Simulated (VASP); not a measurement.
# LaF3 (P6_3/mmc) in VASP: notebook

The runs below take LaF3 through single point, electron localisation function, with PBE.

Everything below comes from runs of VASP 6.6.1. Logs are shortened: lines on timing, memory, paths and dates and some standing lists are left out, and cuts for length are marked.

## (1) Starting point

The structure is hexagonal, space group P6_3/mmc (No. 194). The conventional cell has a = 4.148 Å, b = 4.148 Å, c = 7.354 Å, α = 90.00°, β = 90.00°, γ = 120.00°. La (site symmetry -6m2) is surrounded by 5 F at 2.35 to 2.39 Å. F (site symmetry 3m) has 1 La at 2.35 Å and 4 F at 2.61 to 2.65 Å as nearest neighbours. F (site symmetry -6m2) has 3 La at 2.39 Å and 6 F at 2.74 Å as nearest neighbours.

Measurements of this composition are mostly on another form, of space group No. 165.

## (2) Single point, PBE

File INCAR:

```
PREC = Accurate
ENCUT = 550
EDIFF = 1E-6
ISMEAR = 0
SIGMA = 0.05
LREAL = F
LASPH = T
NELM = 100
ALGO = Normal
ISIF = 2
LWAVE = F
LCHARG = F
GGA = PE
NBANDS = 42
```

File KPOINTS:

```
regular mesh
0
Gamma
  7 7 4
```

File POSCAR:

```
LaF3
1.0
    4.1480000000      0.0000000000      0.0000000000
   -2.0740000000      3.5922733749      0.0000000000
    0.0000000000      0.0000000000      7.3540000000
La F
2 6
Cartesian
    2.0740000002      1.1974244582      5.5155000000
   -0.0000000002      2.3948489167      1.8385000000
    2.0740000002      1.1974244582      3.1622200000
   -0.0000000002      2.3948489167      6.8392200000
    2.0740000002      1.1974244582      0.5147800000
   -0.0000000002      2.3948489167      4.1917800000
    0.0000000000      0.0000000000      5.5155000000
    0.0000000000      0.0000000000      1.8385000000
```

Potentials or basis: VASP PAW PBE potentials, release 64 (La_GW, F_GW).

Run with:

```sh
$ cat potpaw_PBE.64/La_GW/POTCAR potpaw_PBE.64/F_GW/POTCAR > POTCAR
$ mpirun -np 1 vasp_std > vasp.out
```

OUTCAR:

```text
PREC = Accurate
   ENCUT = 550
   EDIFF = 1E-6
   ISMEAR = 0
   LREAL = F
   LASPH = T
   NELM = 100
   ISIF = 2
   GGA = PE

 ion  position               nearest neighbor table
   1  0.667  0.333  0.750-   3 2.35   5 2.35   7 2.39   7 2.39   7 2.39
   2  0.333  0.667  0.250-   4 2.35   6 2.35   8 2.39   8 2.39   8 2.39
   3  0.667  0.333  0.430-   1 2.35
   4  0.333  0.667  0.930-   2 2.35
   5  0.667  0.333  0.070-   1 2.35
   6  0.333  0.667  0.570-   2 2.35
   7  0.000  0.000  0.750-   1 2.39   1 2.39   1 2.39
   8  0.000  0.000  0.250-   2 2.39   2 2.39   2 2.39

  LATTYP: Found a hexagonal cell.
 ALAT       =     4.1480000000
 C/A-ratio  =     1.7729026037

  Lattice vectors:

 A1 = (   4.1480000000,   0.0000000000,   0.0000000000)
 A2 = (  -2.0740000000,   3.5922733749,   0.0000000000)
 A3 = (   0.0000000000,   0.0000000000,   7.3540000000)

Analysis of symmetry for initial positions (statically):
=====================================================================
 Subroutine PRICEL returns:
 Original cell was already a primitive cell.

 Routine SETGRP: Setting up the symmetry group for a
 hexagonal supercell.

 Subroutine GETGRP returns: Found 24 space group operations
 (whereof 12 operations were pure point group operations)
 out of a pool of 24 trial point group operations.

The static configuration has the point symmetry D_3d.
 The point group associated with its full space group is D_6h.

Analysis of symmetry for dynamics (positions and initial velocities):
=====================================================================
 Subroutine PRICEL returns:
 Original cell was already a primitive cell.

 Routine SETGRP: Setting up the symmetry group for a
 hexagonal supercell.

 Subroutine GETGRP returns: Found 24 space group operations
 (whereof 12 operations were pure point group operations)
 out of a pool of 24 trial point group operations.

The dynamic configuration has the point symmetry D_3d.
 The point group associated with its full space group is D_6h.

 Subroutine INISYM returns: Found 24 space group operations
 (whereof 12 operations are pure point group operations),
 and found     1 'primitive' translations

[... 107 lines left out ...]
   EDIFFG = 0.1E-04   stopping-criterion for IOM
   NSW    =      0    number of steps for IOM
   IBRION =     -1    ionic relax: 0-MD 1-quasi-New 2-CG
   NFREE  =      0    steps in history (QN), initial steepest desc. (CG)
   ISIF   =      2    stress and relaxation
   ISYM   =      2    0-nonsym 1-usesym 2-fastsym
   POTIM  = 0.5000    time-step for ionic-motion
   TEBEG  =    0.0;   TEEND  =   0.0 temperature during run
   PSTRESS=    0.0 pullay stress
   NELECT =      64.0000    total number of electrons
   NUPDOWN=      -1.0000    fix difference up-down
   EMIN   =  10.00;   EMAX   =-10.00  energy-range for DOS
   EFERMI =   0.00;   METHOD = LEGACY
   ISMEAR =     0;   SIGMA  =   0.05  broadening in eV -4-tet -1-fermi 0-gaus
   EFERMI_NEDOS =   21; number of points for ismear=-14 and -15
   IALGO  =     38    algorithm
   IMIX   =      4    mixing-type and parameters
     AMIX     =   0.40;   BMIX     =  1.00
     AMIX_MAG =   1.60;   BMIX_MAG =  1.00
  volume/ion in A,a.u.               =      13.70        92.44
  Fermi-wavevector in a.u.,A,eV,Ry     =   1.368435  2.585968 25.478473  1.872615
  Thomas-Fermi vector in A             =   2.494400
   LORBIT       =      0    0 simple, 1 ext, 2 COOP (PROOUT), +10 PAW based schemes
   GGA     = PE    functional components
   LHFCALC =     F    Hartree Fock is set to
   AEXX    =    0.0000 exact exchange contribution
   IVDW    =     0    specifies the selected vdW correction
   LEPSILON=     F    determine dielectric tensor
   LRPA    =     F    only Hartree local field effects (RPA)
 non-spin polarized calculation
 Gauss-broadening in eV      SIGMA  =   0.05
  energy-cutoff  :      550.00
  volume of cell :      109.58
 maximum number of plane-waves:      3238
 NGX is ok and might be reduce to    32
   NGX = 15   NGY = 15   NGZ = 29

 number of electron      64.0000022 magnetization

 Free energy of the ion-electron system (eV)
  ---------------------------------------------------
  ext. energy  EPLUGINS =         0.00000000
  ---------------------------------------------------
  free energy    TOTEN  =       -53.31397712 eV

  energy without entropy =      -53.31397712  energy(sigma->0) =      -53.31397712

 E-fermi :   3.7488     XC(G=0): -10.4123

 val. band max:        3.5472693012   @ k =   0.0000   0.0000   0.0000
 cond. band min:       9.6348144890   @ k =   0.2857   0.2857   0.0000
 fundamental gap:      6.0875451878
 Fermi energy:         3.7488122833

 k-point     1 :       0.0000    0.0000    0.0000
  band No.  band energies     occupation
      1     -25.2598      2.00000
      2     -25.1596      2.00000
      3     -17.0070      2.00000
      4     -16.9636      2.00000
      5     -16.8004      2.00000
      6     -16.4114      2.00000
[... 1069 lines left out ...]
     41       9.8608      0.00000
     42       9.9045      0.00000

------------------------ aborting loop because EDIFF is reached ----------------------------------------

  FORCE on cell =-STRESS in cart. coord.  units (eV):
  Direction    XX          YY          ZZ          XY          YZ          ZX
  --------------------------------------------------------------------------------------
  -------------------------------------------------------------------------------------
  Total        2.0841043      2.0841043      1.3582876      0.0000000     -0.0000000      0.0000000
  in kB       30.4718115     30.4718115     19.8596033      0.0000000     -0.0000000      0.0000000
  external PRESSURE =      26.9344088 kB  Pullay stress =       0.0000000 kB

 VOLUME and BASIS-vectors are now :
 -----------------------------------------------------------------------------
  energy-cutoff  :      550.00
  volume of cell :      109.58
      direct lattice vectors                 reciprocal lattice vectors
     4.148000000  0.000000000  0.000000000     0.241080039  0.139187625  0.000000000
    -2.074000000  3.592273375  0.000000000     0.000000000  0.278375250  0.000000000
     0.000000000  0.000000000  7.354000000     0.000000000  0.000000000  0.135980419

 POSITION                                       TOTAL-FORCE (eV/Angst)
 -----------------------------------------------------------------------------------
      2.07400      1.19742      5.51550        -0.000000      0.000000     -0.000000
     -0.00000      2.39485      1.83850        -0.000000     -0.000000     -0.000000
      2.07400      1.19742      3.16222         0.000000      0.000000     -0.674220
     -0.00000      2.39485      6.83922        -0.000000     -0.000000     -0.674220
      2.07400      1.19742      0.51478         0.000000      0.000000      0.674220
     -0.00000      2.39485      4.19178        -0.000000     -0.000000      0.674220
      0.00000      0.00000      5.51550        -0.000000      0.000000     -0.000000
      0.00000      0.00000      1.83850        -0.000000      0.000000     -0.000000
 -----------------------------------------------------------------------------------
    total drift:                               -0.000000      0.000000     -0.000000

  FREE ENERGIE OF THE ION-ELECTRON SYSTEM (eV)
  ---------------------------------------------------
  free  energy   TOTEN  =       -53.3139771240 eV

  energy  without entropy=      -53.3139771240  energy(sigma->0) =      -53.31397712
```

Run time: 2.2 min. Hardware: 1 thread of Intel Xeon Platinum 8488C (Sapphire Rapids), shared host; peak memory 0.28 GiB.

What came out:

```yaml
Free_energy: -53.3140 eV
Largest_force: 0.674 eV/Å
Band_gap_on_the_k_mesh: 6.09 eV, indirect (least direct gap 6.20 eV)
```

Forces in eV/Å, atoms in the order of the input:
```
La   0.000  0.000  0.000
La   0.000  0.000  0.000
F    0.000  0.000 -0.674
F    0.000  0.000 -0.674
F    0.000  0.000  0.674
F    0.000  0.000  0.674
F    0.000  0.000  0.000
F    0.000  0.000  0.000
```

Caveat: the cutoff is under 1.25 times the usual one of these potentials, so pressure, stress and relaxed cells hold a basis-set (Pulay) error; spin-orbit coupling is left out, which moves the levels of the heavy elements; an odd mesh through Γ misses points on the zone boundary, where band edges often lie.

## (3) Single point, PBE

File run.py:

```python
from ase.calculators.vasp import Vasp
from ase.dft.bandgap import bandgap
from ase.io import read

atoms = read('LaF3.xyz')
calc = Vasp(
    directory='calc',
    xc='pbe',
    pp='PBE',
    setups='gw',
    prec='Accurate',
    encut=550,
    ediff=1e-07,
    ismear=0,
    sigma=0.05,
    lreal=False,
    lasph=True,
    nelm=100,
    algo='Normal',
    isif=2,
    lwave=False,
    lcharg=False,
    kpts=[7, 7, 4],
    gamma=True,
)
atoms.calc = calc

print('energy (eV):', atoms.get_potential_energy())
print('free energy (eV):', atoms.get_potential_energy(force_consistent=True))
print('forces (eV/A):')
print(atoms.get_forces())
print('stress (eV/A^3, Voigt):', atoms.get_stress())
print('Fermi level (eV):', calc.get_fermi_level())
gap, top, bottom = bandgap(calc)
print('band gap (eV):', gap, 'from (spin, k, band)', top, 'to', bottom)
```

File LaF3.xyz:

```xyz
8
Lattice="4.1480000000 0.0000000000 0.0000000000 -2.0740000000 3.5922733749 0.0000000000 0.0000000000 0.0000000000 7.3540000000" Properties=species:S:1:pos:R:3 pbc="T T T"
La     2.0740000002      1.1974244582      5.5155000000
La    -0.0000000002      2.3948489167      1.8385000000
F      2.0740000002      1.1974244582      3.1622200000
F     -0.0000000002      2.3948489167      6.8392200000
F      2.0740000002      1.1974244582      0.5147800000
F     -0.0000000002      2.3948489167      4.1917800000
F      0.0000000000      0.0000000000      5.5155000000
F      0.0000000000      0.0000000000      1.8385000000
```

Potentials or basis: VASP PAW PBE potentials, release 64 (La_GW, F_GW).

Run with:

```sh
$ python run.py
```

Log:

```text
energy (eV): -53.31397721
free energy (eV): -53.31397721
forces (eV/A):
[[ 0.         0.        -0.       ]
 [-0.         0.        -0.       ]
 [ 0.        -0.        -0.6742351]
 [-0.         0.        -0.6742351]
 [ 0.        -0.         0.6742351]
 [-0.         0.         0.6742351]
 [ 0.         0.        -0.       ]
 [-0.         0.        -0.       ]]
stress (eV/A^3, Voigt): [-0.0190705  -0.0190705  -0.01242121 -0.         -0.         -0.        ]
Fermi level (eV): 3.76483648
band gap (eV): 6.092600000000001 from (spin, k, band) (0, np.int64(0), np.int64(31)) to (0, np.int64(7), np.int64(32))
```

OUTCAR:

```text
ENCUT = 550.000000
   EDIFF = 1.00e-07
   GGA = PE
   PREC = Accurate
   ISIF = 2
   ISMEAR = 0
   NELM = 100
   LASPH = .TRUE.
   LREAL = .FALSE.

 ion  position               nearest neighbor table
   1  0.667  0.333  0.750-   3 2.35   5 2.35   7 2.39   7 2.39   7 2.39
   2  0.333  0.667  0.250-   4 2.35   6 2.35   8 2.39   8 2.39   8 2.39
   3  0.667  0.333  0.430-   1 2.35
   4  0.333  0.667  0.930-   2 2.35
   5  0.667  0.333  0.070-   1 2.35
   6  0.333  0.667  0.570-   2 2.35
   7  0.000  0.000  0.750-   1 2.39   1 2.39   1 2.39
   8  0.000  0.000  0.250-   2 2.39   2 2.39   2 2.39

  LATTYP: Found a hexagonal cell.
 ALAT       =     4.1480000000
 C/A-ratio  =     1.7729026037

  Lattice vectors:

 A1 = (   4.1480000000,   0.0000000000,   0.0000000000)
 A2 = (  -2.0740000000,   3.5922733749,   0.0000000000)
 A3 = (   0.0000000000,   0.0000000000,   7.3540000000)

Analysis of symmetry for initial positions (statically):
[... 192 lines left out ...]
 fundamental gap:      6.0926215789
 Fermi energy:         3.7648364757

 k-point     1 :       0.0000    0.0000    0.0000
  band No.  band energies     occupation
      1     -25.2597      2.00000
      2     -25.1596      2.00000
      3     -17.0067      2.00000
      4     -16.9632      2.00000
      5     -16.8008      2.00000
      6     -16.4118      2.00000
[... 973 lines left out ...]
     37       9.7796      0.00000
     38       9.8350      0.00000

------------------------ aborting loop because EDIFF is reached ----------------------------------------

  FORCE on cell =-STRESS in cart. coord.  units (eV):
  Direction    XX          YY          ZZ          XY          YZ          ZX
  --------------------------------------------------------------------------------------
  -------------------------------------------------------------------------------------
  Total        2.0897469      2.0897469      1.3611175      0.0000000      0.0000000      0.0000000
  in kB       30.5543132     30.5543132     19.9009786      0.0000000      0.0000000      0.0000000
  external PRESSURE =      27.0032017 kB  Pullay stress =       0.0000000 kB

 VOLUME and BASIS-vectors are now :
 -----------------------------------------------------------------------------
  energy-cutoff  :      550.00
  volume of cell :      109.58
      direct lattice vectors                 reciprocal lattice vectors
     4.148000000  0.000000000  0.000000000     0.241080039  0.139187625  0.000000000
    -2.074000000  3.592273375  0.000000000     0.000000000  0.278375250  0.000000000
     0.000000000  0.000000000  7.354000000     0.000000000  0.000000000  0.135980419

 POSITION                                       TOTAL-FORCE (eV/Angst)
 -----------------------------------------------------------------------------------
      2.07400      1.19742      5.51550         0.000000      0.000000     -0.000000
     -0.00000      2.39485      1.83850        -0.000000      0.000000     -0.000000
      2.07400      1.19742      3.16222         0.000000     -0.000000     -0.674235
     -0.00000      2.39485      6.83922        -0.000000      0.000000     -0.674235
      2.07400      1.19742      0.51478         0.000000     -0.000000      0.674235
     -0.00000      2.39485      4.19178        -0.000000      0.000000      0.674235
      0.00000      0.00000      5.51550         0.000000      0.000000     -0.000000
      0.00000      0.00000      1.83850        -0.000000      0.000000     -0.000000
 -----------------------------------------------------------------------------------
    total drift:                               -0.000000      0.000000     -0.000000

  FREE ENERGIE OF THE ION-ELECTRON SYSTEM (eV)
  ---------------------------------------------------
  free  energy   TOTEN  =       -53.3139772106 eV

  energy  without entropy=      -53.3139772106  energy(sigma->0) =      -53.31397721
```

INCAR:

```text
ENCUT = 550.000000
SIGMA = 0.050000
EDIFF = 1.00e-07
ALGO = Normal
GGA = PE
PREC = Accurate
ISIF = 2
ISMEAR = 0
NELM = 100
LASPH = .TRUE.
LCHARG = .FALSE.
LWAVE = .FALSE.
LREAL = .FALSE.
```

It took 2.2 min on 1 thread of Intel Xeon Platinum 8488C (Sapphire Rapids), shared host; peak memory 0.28 GiB.

What came out:

- Free energy: -53.3140 eV
- Largest force: 0.674 eV/Å
- Band gap on the k mesh: 6.09 eV, indirect (least direct gap 6.21 eV)

Forces in eV/Å, atoms in the order of the input:
```
La   0.000  0.000  0.000
La   0.000  0.000  0.000
F    0.000  0.000 -0.674
F    0.000  0.000 -0.674
F    0.000  0.000  0.674
F    0.000  0.000  0.674
F    0.000  0.000  0.000
F    0.000  0.000  0.000
```

Caveat: the cutoff is under 1.25 times the usual one of these potentials, so pressure, stress and relaxed cells hold a basis-set (Pulay) error; spin-orbit coupling is left out, which moves the levels of the heavy elements; an odd mesh through Γ misses points on the zone boundary, where band edges often lie.

## (4) Electron localisation function, PBE

File INCAR:

```
ALGO = Normal
EDIFF = 1E-6
ENCUT = 400
GGA = PE
ISIF = 2
ISMEAR = 0
LASPH = True
LCHARG = True
LELF = True
LREAL = False
LWAVE = False
NELM = 60
PREC = Accurate
SIGMA = 0.1
```

File KPOINTS:

```
k-points
0
Gamma
  7 7 4
```

File POSCAR:

```
LaF3
1.0
    4.1480000000      0.0000000000      0.0000000000
   -2.0740000000      3.5922733749      0.0000000000
    0.0000000000      0.0000000000      7.3540000000
La F
2 6
Direct
    0.6666666667      0.3333333333      0.7500000000
    0.3333333333      0.6666666667      0.2500000000
    0.6666666667      0.3333333333      0.4300000000
    0.3333333333      0.6666666667      0.9300000000
    0.6666666667      0.3333333333      0.0700000000
    0.3333333333      0.6666666667      0.5700000000
    0.0000000000      0.0000000000      0.7500000000
    0.0000000000      0.0000000000      0.2500000000
```

Potentials or basis: VASP PAW PBE potentials, release 64 (La, F_s).

Run with:

```sh
$ cat potpaw_PBE.64/La/POTCAR potpaw_PBE.64/F_s/POTCAR > POTCAR
$ mpirun -np 1 vasp_std > vasp.out
```

Run time: 55 s. Hardware: 1 thread of Intel Xeon Platinum 8488C (Sapphire Rapids), shared host; peak memory 0.21 GiB.

Results (log left out):

```
Free energy            : -53.6298 eV
Pressure               : 4.0 GPa
Largest force          : 0.690 eV/Å
Band gap on the k mesh : 6.16 eV, indirect (least direct gap 6.26 eV)
```

Forces on the atoms (eV/Å):
```
La   0.000  0.000  0.000
La   0.000  0.000  0.000
F    0.000  0.000 -0.690
F    0.000  0.000 -0.690
F    0.000  0.000  0.690
F    0.000  0.000  0.690
F    0.000  0.000  0.000
F    0.000  0.000  0.000
```

Stress tensor (GPa, compression positive):
```
4.31 0.00 0.00
0.00 4.31 0.00
0.00 0.00 3.46
```

Levels at points of the mesh, in eV from the valence-band top:
```csv
k point,band 30,band 31,band 32,band 33,band 34,band 35
"(0.00, 0.00, 0.00)",-0.30,-0.30,0.00,6.28,6.28,6.30
"(0.00, 0.00, 0.50)",-0.39,-0.39,-0.39,6.26,6.26,6.26
```

Caveat: spin-orbit coupling is left out, which moves the levels of the heavy elements; an odd mesh through Γ misses points on the zone boundary, where band edges often lie.
